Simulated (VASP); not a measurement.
# YN (Fm-3m) in VASP: single point with r2SCAN

Aim: the single point of YN with r2SCAN.

All numbers are computed with VASP 6.6.1; they aren't measurements. Logs are shortened: lines on timing, memory, paths and dates and some standing lists are left out, and cuts for length are marked.

## Step 1: The structure

It takes space group Fm-3m (No. 225, cubic). The conventional cell has a = 4.829 Å, b = 4.829 Å, c = 4.829 Å, α = 90.00°, β = 90.00°, γ = 90.00°. Y (site symmetry m-3m) has 6 N at 2.41 Å as nearest neighbours. Around N (site symmetry m-3m) lie 6 Y at 2.41 Å.

## Step 2: Single point, r2SCAN

Input file POSCAR:

```
YN
1.0
    0.0000000000      2.4147399481      2.4147399481
    2.4147399481      0.0000000000      2.4147399481
    2.4147399481      2.4147399481      0.0000000000
Y N
1 1
Direct
    0.0000000000      0.0000000000      0.0000000000
    0.5000000000      0.5000000000      0.5000000000
```

Input file INCAR.step1:

```
PREC = Accurate ; ENCUT = 520
ISMEAR = 0 ; SIGMA = 0.01
LREAL = F ; LASPH = T
NELM = 60 ; NBANDS = 15
GGA = PE ; ALGO = Normal
EDIFF = 1E-4 ; LWAVE = T
LCHARG = F
```

Input file INCAR.step2:

```
PREC = Accurate ; ENCUT = 520
EDIFF = 1E-7 ; ISMEAR = 0
SIGMA = 0.01 ; LREAL = F
LASPH = T ; NELM = 60
ALGO = Normal ; ISIF = 2
LWAVE = F ; LCHARG = F
METAGGA = R2SCAN ; LMIXTAU = T
NBANDS = 15 ; ISTART = 1
```

Input file KPOINTS:

```
regular mesh
0
Gamma
  10 10 10
```

Potentials or basis: VASP PAW PBE potentials, release 64 (Y_sv, N).

Run with:

```console
> cat potpaw_PBE.64/Y_sv/POTCAR potpaw_PBE.64/N/POTCAR > POTCAR
> cp INCAR.step1 INCAR
> mpirun -np 1 vasp_std > vasp.out
> cp INCAR.step2 INCAR
> mpirun -np 1 vasp_std > vasp.out
```

OUTCAR:

```text
PREC = Accurate
   ENCUT = 520
   EDIFF = 1E-7
   ISMEAR = 0
   LREAL = F
   LASPH = T
   NELM = 60
   ISIF = 2
   METAGGA = R2SCAN
   ISTART = 1

 ion  position               nearest neighbor table
   1  0.000  0.000  0.000-   2 2.41   2 2.41   2 2.41   2 2.41   2 2.41   2 2.41
   2  0.500  0.500  0.500-   1 2.41   1 2.41   1 2.41   1 2.41   1 2.41   1 2.41

  LATTYP: Found a face centered cubic cell.
 ALAT       =     4.8294798962

  Lattice vectors:

 A1 = (   0.0000000000,   2.4147399481,   2.4147399481)
 A2 = (   2.4147399481,   0.0000000000,   2.4147399481)
 A3 = (   2.4147399481,   2.4147399481,   0.0000000000)

Analysis of symmetry for initial positions (statically):
=====================================================================
 Subroutine PRICEL returns:
 Original cell was already a primitive cell.

 Routine SETGRP: Setting up the symmetry group for a
 face centered cubic supercell.

 Subroutine GETGRP returns: Found 48 space group operations
 (whereof 48 operations were pure point group operations)
 out of a pool of 48 trial point group operations.

The static configuration has the point symmetry O_h .

Analysis of symmetry for dynamics (positions and initial velocities):
=====================================================================
 Subroutine PRICEL returns:
 Original cell was already a primitive cell.

 Routine SETGRP: Setting up the symmetry group for a
 face centered cubic supercell.

 Subroutine GETGRP returns: Found 48 space group operations
 (whereof 48 operations were pure point group operations)
 out of a pool of 48 trial point group operations.

The dynamic configuration has the point symmetry O_h .

 Subroutine INISYM returns: Found 48 space group operations
 (whereof 48 operations are pure point group operations),
 and found     1 'primitive' translations

----------------------------------------------------------------------------------------

                                     Primitive cell

  volume of cell :      28.1605

  direct lattice vectors                    reciprocal lattice vectors
     0.000000000  2.414739948  2.414739948    -0.207061634  0.207061634  0.207061634
     2.414739948  0.000000000  2.414739948     0.207061634 -0.207061634  0.207061634
     2.414739948  2.414739948  0.000000000     0.207061634  0.207061634 -0.207061634

  length of vectors
     3.414957984  3.414957984  3.414957984     0.358641271  0.358641271  0.358641271

  position of ions in fractional coordinates (direct lattice)
     0.000000000  0.000000000  0.000000000
     0.500000000  0.500000000  0.500000000

  ion indices of the primitive-cell ions
   primitive index   ion index
                 1           1
                 2           2

----------------------------------------------------------------------------------------

 KPOINTS: regular mesh

Automatic generation of k-mesh.
 Grid dimensions read from file:
 generate k-points for:   10   10   10

 Generating k-lattice:

  Cartesian coordinates                     Fractional coordinates (reciprocal lattice)
    -0.020706163  0.020706163  0.020706163     0.100000000  0.000000000  0.000000000
     0.020706163 -0.020706163  0.020706163     0.000000000  0.100000000  0.000000000
     0.020706163  0.020706163 -0.020706163     0.000000000  0.000000000  0.100000000

  Length of vectors
     0.035864127  0.035864127  0.035864127

  Shift w.r.t. Gamma in fractional coordinates (k-lattice)
     0.000000000  0.000000000  0.000000000

 Subroutine IBZKPT returns following result:
 ===========================================

 Found     47 irreducible k-points:

 Following reciprocal coordinates:
            Coordinates               Weight
  0.000000  0.000000  0.000000      1.000000
  0.100000  0.000000  0.000000      8.000000
  0.200000  0.000000  0.000000      8.000000
  0.300000  0.000000  0.000000      8.000000
  0.400000  0.000000  0.000000      8.000000
  0.500000  0.000000  0.000000      4.000000
[... 16 lines left out ...]
  0.300000  0.300000  0.000000      6.000000
  0.400000  0.300000  0.000000     24.000000
 [... further k-points ...]
   k-points           NKPTS =     47   k-points in BZ     NKDIM =     47   number of bands    NBANDS=     15
   number of dos      NEDOS =    301   number of ions     NIONS =      2
   total plane-waves  NPLWV =  21952
   dimension x,y,z NGX =    28 NGY =   28 NGZ =   28
   dimension x,y,z NGXF=    56 NGYF=   56 NGZF=   56
   ions per type =               1   1
   NGX,Y,Z   is equivalent  to a cutoff of  13.63, 13.63, 13.63 a.u.
   NGXF,Y,Z  is equivalent  to a cutoff of  27.26, 27.26, 27.26 a.u.
 SYSTEM =  unknown system
   PREC   = accura    normal or accurate (medium, high low for compatibility)
   ISTART =      1    job   : 0-new  1-cont  2-samecut
   ICHARG =      0    charge: 1-file 2-atom 10-const
   ISPIN  =      1    spin polarized calculation?
   LNONCOLLINEAR =      F non collinear calculations
   LSORBIT =      F    spin-orbit coupling
   LASPH  =      T    aspherical Exc in radial PAW
   ENCUT  =  520.0 eV  38.22 Ry    6.18 a.u.   6.35  6.35  6.35*2*pi/ulx,y,z
   NELM   =     60;   NELMIN=  2; NELMDL=  0     # of ELM steps
   EDIFF  = 0.1E-06   stopping-criterion for ELM
   LREAL  =      F    real-space projection
   EDIFFG = 0.1E-05   stopping-criterion for IOM
   NSW    =      0    number of steps for IOM
   IBRION =     -1    ionic relax: 0-MD 1-quasi-New 2-CG
   NFREE  =      0    steps in history (QN), initial steepest desc. (CG)
   ISIF   =      2    stress and relaxation
   ISYM   =      2    0-nonsym 1-usesym 2-fastsym
   POTIM  = 0.5000    time-step for ionic-motion
   TEBEG  =    0.0;   TEEND  =   0.0 temperature during run
   PSTRESS=    0.0 pullay stress
   NELECT =      16.0000    total number of electrons
   NUPDOWN=      -1.0000    fix difference up-down
   EMIN   =  10.00;   EMAX   =-10.00  energy-range for DOS
   EFERMI =   0.00;   METHOD = LEGACY
   ISMEAR =     0;   SIGMA  =   0.01  broadening in eV -4-tet -1-fermi 0-gaus
   EFERMI_NEDOS =   21; number of points for ismear=-14 and -15
   IALGO  =     38    algorithm
   IMIX   =      4    mixing-type and parameters
     AMIX     =   0.40;   BMIX     =  1.00
     AMIX_MAG =   1.60;   BMIX_MAG =  1.00
  volume/ion in A,a.u.               =      14.08        95.02
  Fermi-wavevector in a.u.,A,eV,Ry     =   1.355921  2.562320 25.014616  1.838522
  Thomas-Fermi vector in A             =   2.482968
   LORBIT       =      0    0 simple, 1 ext, 2 COOP (PROOUT), +10 PAW based schemes
   METAGGA = R2SCAN    functional components
   LHFCALC =     F    Hartree Fock is set to
   AEXX    =    0.0000 exact exchange contribution
   IVDW    =     0    specifies the selected vdW correction
   LEPSILON=     F    determine dielectric tensor
   LRPA    =     F    only Hartree local field effects (RPA)
 non-spin polarized calculation
 Gauss-broadening in eV      SIGMA  =   0.01
  energy-cutoff  :      520.00
  volume of cell :       28.16
 maximum number of plane-waves:       769
 NGX is ok and might be reduce to    28
   NGX = 13   NGY = 13   NGZ = 13

 number of electron      16.0000001 magnetization

 Free energy of the ion-electron system (eV)
  ---------------------------------------------------
  ext. energy  EPLUGINS =         0.00000000
  ---------------------------------------------------
  free energy    TOTEN  =       -33.41375251 eV

  energy without entropy =      -33.41375251  energy(sigma->0) =      -33.41375251

 E-fermi :   4.4107     XC(G=0): -12.0769

 val. band max:        4.2435311385   @ k =   0.0000   0.0000   0.0000
 cond. band min:       4.7671663295   @ k =   0.5000   0.5000   0.0000
 fundamental gap:      0.5236351910
 Fermi energy:         4.4107020931

 k-point     1 :       0.0000    0.0000    0.0000
  band No.  band energies     occupation
      1     -37.7653      2.00000
      2     -16.7157      2.00000
      3     -16.7157      2.00000
      4     -16.7157      2.00000
      5      -9.5065      2.00000
      6       4.2435      2.00000
      7       4.2435      2.00000
      8       4.2435      2.00000
      9       7.8813      0.00000
     10       7.8813      0.00000
     11       7.8813      0.00000
     12       9.4853      0.00000
     13       9.9973      0.00000
     14       9.9974      0.00000
     15      16.0026      0.00000

 k-point     2 :       0.1000    0.0000    0.0000
  band No.  band energies     occupation
      1     -37.7516      2.00000
      2     -16.8655      2.00000
      3     -16.7241      2.00000
      4     -16.7241      2.00000
      5      -9.3101      2.00000
      6       3.6356      2.00000
      7       3.8867      2.00000
      8       3.8867      2.00000
      9       7.9728      0.00000
     10       8.1419      0.00000
     11       8.1419      0.00000
     12      10.0477      0.00000
     13      10.5415      0.00000
     14      10.5416      0.00000
     15      16.6847      0.00000

 k-point     3 :       0.2000    0.0000    0.0000
  band No.  band energies     occupation
      1     -37.7155      2.00000
      2     -17.2291      2.00000
      3     -16.7462      2.00000
      4     -16.7462      2.00000
      5      -8.8170      2.00000
      6       2.4150      2.00000
      7       3.1558      2.00000
      8       3.1558      2.00000
      9       8.2368      0.00000
     10       8.8389      0.00000
     11       8.8389      0.00000
     12      11.2770      0.00000
     13      11.8533      0.00000
     14      11.8533      0.00000
     15      18.3047      0.00000

 k-point     4 :       0.3000    0.0000    0.0000
  band No.  band energies     occupation
      1     -37.6704      2.00000
      2     -17.6344      2.00000
      3     -16.7731      2.00000
      4     -16.7731      2.00000
      5      -8.2310      2.00000
      6       1.2298      2.00000
      7       2.4671      2.00000
      8       2.4671      2.00000
      9       8.8444      0.00000
     10       9.8396      0.00000
     11       9.8396      0.00000
     12      12.3588      0.00000
     13      13.4228      0.00000
     14      13.4228      0.00000
     15      19.3997      0.00000
[... 307 lines left out ...]
 k-point    22 :      -0.2000    0.2000    0.0000
  band No.  band energies     occupation
      1     -37.6552      2.00000
      2     -17.5597      2.00000
      3     -17.0030      2.00000
      4     -16.7566      2.00000
      5      -8.2582      2.00000
      6       1.1754      2.00000
      7       2.2274      2.00000
      8       3.0496      2.00000
      9       8.6642      0.00000
     10       9.3517      0.00000
     11      10.8837      0.00000
     12      11.3262      0.00000
     13      13.7666      0.00000
     14      14.6056      0.00000
     15      19.9841      0.00000

 k-point    23 :       0.3000    0.3000    0.0000
  band No.  band energies     occupation
      1     -37.6402      2.00000
      2     -17.4606      2.00000
      3     -16.9586      2.00000
      4     -16.9586      2.00000
      5      -8.7373      2.00000
      6       1.5781      2.00000
      7       3.7367      2.00000
      8       3.7367      2.00000
      9       5.5636      0.00000
     10      11.0920      0.00000
     11      11.2243      0.00000
     12      11.6232      0.00000
     13      11.6232      0.00000
     14      15.6987      0.00000
     15      21.3772      0.00000

 k-point    24 :       0.4000    0.3000    0.0000
  band No.  band energies     occupation
      1     -37.6116      2.00000
      2     -17.5831      2.00000
      3     -17.0339      2.00000
      4     -16.9953      2.00000
      5      -8.7449      2.00000
      6       1.8195      2.00000
      7       3.3016      2.00000
      8       3.5409      2.00000
      9       5.7515      0.00000
     10      11.7796      0.00000
     11      11.8508      0.00000
     12      12.2151      0.00000
     13      12.2534      0.00000
     14      15.8715      0.00000
     15      19.2532      0.00000

 [... further k-points ...]
[... 5 lines left out ...]
  --------------------------------------------------------------------------------------
  -------------------------------------------------------------------------------------
  Total        1.3408468      1.3408468      1.3408468      0.0000000      0.0000000     -0.0000000
  in kB       76.2866686     76.2866686     76.2866686      0.0000000      0.0000000     -0.0000000
  external PRESSURE =      76.2866686 kB  Pullay stress =       0.0000000 kB

 VOLUME and BASIS-vectors are now :
 -----------------------------------------------------------------------------
  energy-cutoff  :      520.00
  volume of cell :       28.16
      direct lattice vectors                 reciprocal lattice vectors
     0.000000000  2.414739948  2.414739948    -0.207061634  0.207061634  0.207061634
     2.414739948  0.000000000  2.414739948     0.207061634 -0.207061634  0.207061634
     2.414739948  2.414739948  0.000000000     0.207061634  0.207061634 -0.207061634

 POSITION                                       TOTAL-FORCE (eV/Angst)
 -----------------------------------------------------------------------------------
      0.00000      0.00000      0.00000         0.000000     -0.000000      0.000000
      2.41474      2.41474      2.41474        -0.000000      0.000000     -0.000000
 -----------------------------------------------------------------------------------
    total drift:                                0.000000      0.000000      0.000000

  FREE ENERGIE OF THE ION-ELECTRON SYSTEM (eV)
  ---------------------------------------------------
  free  energy   TOTEN  =       -33.4137525113 eV

  energy  without entropy=      -33.4137525113  energy(sigma->0) =      -33.41375251
```

Wall time 2.1 min (1 thread of AMD EPYC 7R13 (Zen 3), shared host); peak memory 0.17 GiB.

Results:

```yaml
Free_energy: -33.4138 eV
Pressure: 7.6 GPa
Band_gap_on_the_k_mesh: 0.52 eV, indirect (least direct gap 0.89 eV)
```

Caveat: the PAW data sets were made with another functional, which shifts forces and pressure a little.
